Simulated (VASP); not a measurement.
# Lu3TlC (Pm-3m) in VASP: single point with LDA

Aim: the single point of Lu3TlC with LDA.

Program: VASP 6.6.1. These are calculated values, not measurements. Logs are shortened: lines on timing, memory, paths and dates and some standing lists are left out, and cuts for length are marked.

**1. The cell of the first run**

It takes space group Pm-3m (No. 221, cubic). The conventional cell has a = 4.746 Å, b = 4.746 Å, c = 4.746 Å, α = 90.00°, β = 90.00°, γ = 90.00°. Within 3.1 Å of Lu (site symmetry 4/mmm) lie 2 C at 2.37 Å. Within 4.4 Å of Tl (site symmetry m-3m) lie 12 Lu at 3.36 Å and 8 C at 4.11 Å. Within 3.1 Å of C (site symmetry m-3m) lie 6 Lu at 2.37 Å.

**2. Single point, LDA**

File INCAR:

```
  PREC = Accurate
  ENCUT = 520
  EDIFF = 1E-7
  ISMEAR = 1
  SIGMA = 0.15
  LREAL = F
  LASPH = T
  NELM = 80
  ALGO = Normal
  ISIF = 2
  LWAVE = F
  LCHARG = F
  GGA = CA
  NBANDS = 54
```

File KPOINTS:

```
Automatic mesh
0
Gamma
  5 5 5
```

File POSCAR:

```
Lu3TlC
1.0
    4.7460730000      0.0000000000      0.0000000000
    0.0000000000      4.7460730000      0.0000000000
    0.0000000000      0.0000000000      4.7460730000
Lu Tl C
3 1 1
Direct
    0.5000000000      0.0000000000      0.5000000000
    0.0000000000      0.5000000000      0.5000000000
    0.5000000000      0.5000000000      0.0000000000
    0.0000000000      0.0000000000      0.0000000000
    0.5000000000      0.5000000000      0.5000000000
```

Potentials or basis: VASP PAW PBE potentials, release 64 (Lu, Tl_d, C).

On the command line:

```
cat potpaw_PBE.64/Lu/POTCAR potpaw_PBE.64/Tl_d/POTCAR potpaw_PBE.64/C/POTCAR > POTCAR
mpirun -np 1 vasp_std > vasp.out
```

OUTCAR:

```text
PREC = Accurate
   ENCUT = 520
   EDIFF = 1E-7
   ISMEAR = 1
   LREAL = F
   LASPH = T
   NELM = 80
   ISIF = 2
   GGA = CA

 ion  position               nearest neighbor table
   1  0.500  0.000  0.500-   5 2.37   5 2.37   4 3.36   2 3.36   3 3.36   4 3.36   2 3.36   3 3.36
                             3 3.36   3 3.36   2 3.36   4 3.36   4 3.36   2 3.36
   2  0.000  0.500  0.500-   5 2.37   5 2.37   4 3.36   1 3.36   3 3.36   4 3.36   1 3.36   4 3.36
                             4 3.36   1 3.36   3 3.36   3 3.36   3 3.36   1 3.36
   3  0.500  0.500  0.000-   5 2.37   5 2.37   4 3.36   1 3.36   1 3.36   2 3.36   2 3.36   1 3.36
                             4 3.36   1 3.36   2 3.36   4 3.36   2 3.36   4 3.36
   4  0.000  0.000  0.000-   1 3.36   2 3.36   3 3.36   1 3.36   2 3.36   2 3.36   3 3.36   2 3.36
                             1 3.36   3 3.36   1 3.36   3 3.36
   5  0.500  0.500  0.500-   1 2.37   2 2.37   3 2.37   3 2.37   1 2.37   2 2.37

  LATTYP: Found a simple cubic cell.
 ALAT       =     4.7460730000

  Lattice vectors:

 A1 = (   4.7460730000,   0.0000000000,   0.0000000000)
 A2 = (   0.0000000000,   4.7460730000,   0.0000000000)
 A3 = (   0.0000000000,   0.0000000000,   4.7460730000)

Analysis of symmetry for initial positions (statically):
=====================================================================
 Subroutine PRICEL returns:
 Original cell was already a primitive cell.

 Routine SETGRP: Setting up the symmetry group for a
 simple cubic supercell.

 Subroutine GETGRP returns: Found 48 space group operations
 (whereof 48 operations were pure point group operations)
 out of a pool of 48 trial point group operations.

The static configuration has the point symmetry O_h .

Analysis of symmetry for dynamics (positions and initial velocities):
=====================================================================
 Subroutine PRICEL returns:
 Original cell was already a primitive cell.

 Routine SETGRP: Setting up the symmetry group for a
 simple cubic supercell.

 Subroutine GETGRP returns: Found 48 space group operations
 (whereof 48 operations were pure point group operations)
 out of a pool of 48 trial point group operations.

The dynamic configuration has the point symmetry O_h .

 Subroutine INISYM returns: Found 48 space group operations
 (whereof 48 operations are pure point group operations),
 and found     1 'primitive' translations

----------------------------------------------------------------------------------------

                                     Primitive cell

  volume of cell :     106.9063

  direct lattice vectors                    reciprocal lattice vectors
     4.746073000  0.000000000  0.000000000     0.210700510  0.000000000  0.000000000
     0.000000000  4.746073000  0.000000000     0.000000000  0.210700510  0.000000000
     0.000000000  0.000000000  4.746073000     0.000000000  0.000000000  0.210700510

  length of vectors
     4.746073000  4.746073000  4.746073000     0.210700510  0.210700510  0.210700510

  position of ions in fractional coordinates (direct lattice)
     0.500000000  0.000000000  0.500000000
     0.000000000  0.500000000  0.500000000
     0.500000000  0.500000000  0.000000000
     0.000000000  0.000000000  0.000000000
     0.500000000  0.500000000  0.500000000

  ion indices of the primitive-cell ions
   primitive index   ion index
                 1           1
                 2           2
                 3           3
                 4           4
                 5           5

----------------------------------------------------------------------------------------

 KPOINTS: Automatic mesh

Automatic generation of k-mesh.
 Grid dimensions read from file:
 generate k-points for:    5    5    5

 Generating k-lattice:

  Cartesian coordinates                     Fractional coordinates (reciprocal lattice)
     0.042140102  0.000000000  0.000000000     0.200000000  0.000000000  0.000000000
     0.000000000  0.042140102  0.000000000     0.000000000  0.200000000  0.000000000
     0.000000000  0.000000000  0.042140102     0.000000000  0.000000000  0.200000000

  Length of vectors
     0.042140102  0.042140102  0.042140102

  Shift w.r.t. Gamma in fractional coordinates (k-lattice)
     0.000000000  0.000000000  0.000000000

 Subroutine IBZKPT returns following result:
 ===========================================

 Found     10 irreducible k-points:

 Following reciprocal coordinates:
            Coordinates               Weight
  0.000000  0.000000  0.000000      1.000000
  0.200000  0.000000  0.000000      6.000000
  0.400000  0.000000  0.000000      6.000000
  0.200000  0.200000  0.000000     12.000000
  0.400000  0.200000  0.000000     24.000000
  0.400000  0.400000  0.000000     12.000000
  0.200000  0.200000  0.200000      8.000000
  0.400000  0.200000  0.200000     24.000000
  0.400000  0.400000  0.200000     24.000000
  0.400000  0.400000  0.400000      8.000000
   k-points           NKPTS =     10   k-points in BZ     NKDIM =     10   number of bands    NBANDS=     54
   number of dos      NEDOS =    301   number of ions     NIONS =      5
   total plane-waves  NPLWV =  46656
   dimension x,y,z NGX =    36 NGY =   36 NGZ =   36
   dimension x,y,z NGXF=    72 NGYF=   72 NGZF=   72
   ions per type =               3   1   1
   NGX,Y,Z   is equivalent  to a cutoff of  12.61, 12.61, 12.61 a.u.
   NGXF,Y,Z  is equivalent  to a cutoff of  25.22, 25.22, 25.22 a.u.
 SYSTEM =  unknown system
   PREC   = accura    normal or accurate (medium, high low for compatibility)
   ISTART =      0    job   : 0-new  1-cont  2-samecut
   ICHARG =      2    charge: 1-file 2-atom 10-const
   ISPIN  =      1    spin polarized calculation?
   LNONCOLLINEAR =      F non collinear calculations
   LSORBIT =      F    spin-orbit coupling
   LASPH  =      T    aspherical Exc in radial PAW
   ENCUT  =  520.0 eV  38.22 Ry    6.18 a.u.   8.82  8.82  8.82*2*pi/ulx,y,z
   NELM   =     80;   NELMIN=  2; NELMDL= -5     # of ELM steps
   EDIFF  = 0.1E-06   stopping-criterion for ELM
   LREAL  =      F    real-space projection
   EDIFFG = 0.1E-05   stopping-criterion for IOM
   NSW    =      0    number of steps for IOM
   IBRION =     -1    ionic relax: 0-MD 1-quasi-New 2-CG
   NFREE  =      0    steps in history (QN), initial steepest desc. (CG)
   ISIF   =      2    stress and relaxation
   ISYM   =      2    0-nonsym 1-usesym 2-fastsym
   POTIM  = 0.5000    time-step for ionic-motion
   TEBEG  =    0.0;   TEEND  =   0.0 temperature during run
   PSTRESS=    0.0 pullay stress
   NELECT =      92.0000    total number of electrons
   NUPDOWN=      -1.0000    fix difference up-down
   EMIN   =  10.00;   EMAX   =-10.00  energy-range for DOS
   EFERMI =   0.00;   METHOD = LEGACY
   ISMEAR =     1;   SIGMA  =   0.15  broadening in eV -4-tet -1-fermi 0-gaus
   EFERMI_NEDOS =   21; number of points for ismear=-14 and -15
   IALGO  =     38    algorithm
   IMIX   =      4    mixing-type and parameters
     AMIX     =   0.40;   BMIX     =  1.00
     AMIX_MAG =   1.60;   BMIX_MAG =  1.00
  volume/ion in A,a.u.               =      21.38       144.29
  Fermi-wavevector in a.u.,A,eV,Ry     =   1.557171  2.942627 32.991163  2.424782
  Thomas-Fermi vector in A             =   2.660860
   LORBIT       =      0    0 simple, 1 ext, 2 COOP (PROOUT), +10 PAW based schemes
   GGA     = CA    functional components
   LHFCALC =     F    Hartree Fock is set to
   AEXX    =    0.0000 exact exchange contribution
   IVDW    =     0    specifies the selected vdW correction
   LEPSILON=     F    determine dielectric tensor
   LRPA    =     F    only Hartree local field effects (RPA)
 non-spin polarized calculation
 Methfessel and Paxton  Order N= 1 SIGMA  =   0.15
  energy-cutoff  :      520.00
  volume of cell :      106.91
 maximum number of plane-waves:      2899
 NGX is ok and might be reduce to    36
   NGX = 17   NGY = 17   NGZ = 17

 number of electron      91.9999947 magnetization

 Free energy of the ion-electron system (eV)
  ---------------------------------------------------
  ext. energy  EPLUGINS =         0.00000000
  ---------------------------------------------------
  free energy    TOTEN  =       -31.47298060 eV

  energy without entropy =      -31.47069877  energy(sigma->0) =      -31.47221999

 E-fermi :   3.5588     XC(G=0): -11.6475

 val. band max:        3.5390201467   @ k =   0.2000   0.0000   0.0000
 cond. band min:       3.7163344303   @ k =   0.0000   0.0000   0.0000
 fundamental gap:      0.1773142837
 Fermi energy:         3.5588092209

 k-point     1 :       0.0000    0.0000    0.0000
  band No.  band energies     occupation
      1     -51.8205      2.00000
      2     -51.7731      2.00000
      3     -51.7731      2.00000
      4     -22.9461      2.00000
      5     -22.9461      2.00000
      6     -22.9461      2.00000
[... 46 lines left out ...]
     53       7.6730      0.00000
     54       7.6730      0.00000

 k-point     2 :       0.2000    0.0000    0.0000
  band No.  band energies     occupation
      1     -51.8165      2.00000
      2     -51.7771      2.00000
      3     -51.7731      2.00000
      4     -22.9218      2.00000
      5     -22.9218      2.00000
      6     -22.9121      2.00000
[... 46 lines left out ...]
     53       7.6976      0.00000
     54       8.2585      0.00000

 k-point     3 :       0.4000    0.0000    0.0000
  band No.  band energies     occupation
      1     -51.8073      2.00000
      2     -51.7863      2.00000
      3     -51.7731      2.00000
      4     -22.8700      2.00000
      5     -22.8700      2.00000
      6     -22.8322      2.00000
[... 46 lines left out ...]
     53       7.0193      0.00000
     54       7.3005      0.00000
[... 286 lines left out ...]
 k-point     9 :       0.4000    0.4000    0.2000
  band No.  band energies     occupation
      1     -51.7952      2.00000
      2     -51.7873      2.00000
      3     -51.7839      2.00000
      4     -22.9642      2.00000
      5     -22.9313      2.00000
      6     -22.8714      2.00000
[... 46 lines left out ...]
     53       7.8514      0.00000
     54       7.9740      0.00000

 k-point    10 :       0.4000    0.4000    0.4000
  band No.  band energies     occupation
      1     -51.7918      2.00000
      2     -51.7873      2.00000
      3     -51.7873      2.00000
      4     -23.0395      2.00000
      5     -22.9390      2.00000
      6     -22.9374      2.00000
[... 46 lines left out ...]
     53       8.0228      0.00000
     54       8.2999      0.00000

------------------------ aborting loop because EDIFF is reached ----------------------------------------

  FORCE on cell =-STRESS in cart. coord.  units (eV):
  Direction    XX          YY          ZZ          XY          YZ          ZX
  --------------------------------------------------------------------------------------
  -------------------------------------------------------------------------------------
  Total       -2.9447273     -2.9447273     -2.9447273     -0.0000000      0.0000000     -0.0000000
  in kB      -44.1318794    -44.1318794    -44.1318794     -0.0000000      0.0000000     -0.0000000
  external PRESSURE =     -44.1318794 kB  Pullay stress =       0.0000000 kB

 VOLUME and BASIS-vectors are now :
 -----------------------------------------------------------------------------
  energy-cutoff  :      520.00
  volume of cell :      106.91
      direct lattice vectors                 reciprocal lattice vectors
     4.746073000  0.000000000  0.000000000     0.210700510  0.000000000  0.000000000
     0.000000000  4.746073000  0.000000000     0.000000000  0.210700510  0.000000000
     0.000000000  0.000000000  4.746073000     0.000000000  0.000000000  0.210700510

 POSITION                                       TOTAL-FORCE (eV/Angst)
 -----------------------------------------------------------------------------------
      2.37304      0.00000      2.37304         0.000000      0.000000      0.000000
      0.00000      2.37304      2.37304         0.000000      0.000000      0.000000
      2.37304      2.37304      0.00000         0.000000      0.000000      0.000000
      0.00000      0.00000      0.00000         0.000000      0.000000      0.000000
      2.37304      2.37304      2.37304         0.000000      0.000000      0.000000
 -----------------------------------------------------------------------------------
    total drift:                                0.000000      0.000000      0.000000

  FREE ENERGIE OF THE ION-ELECTRON SYSTEM (eV)
  ---------------------------------------------------
  free  energy   TOTEN  =       -31.4729805984 eV

  energy  without entropy=      -31.4706987655  energy(sigma->0) =      -31.47221999
```

It took 90 s on 1 thread of AMD EPYC 7R43 (Zen 3), shared host; peak memory 0.16 GiB.

Results:

```
Free energy            : -31.4730 eV
Pressure               : -4.4 GPa
Band gap on the k mesh : zero (bands 46 and 47 overlap by 0.18 eV)
```

Levels at points of the mesh, in eV from the Fermi level:
```csv
k point,band 43,band 44,band 45,band 46,band 47,band 48,band 49,band 50
"(0.00, 0.00, 0.00)",-0.51,-0.39,-0.39,0.16,0.16,0.16,2.30,2.30
```

Caveat: the cell stands under tension; the PAW data sets were made with another functional, which shifts forces and pressure a little; spin-orbit coupling is left out, which moves the levels of the heavy elements.
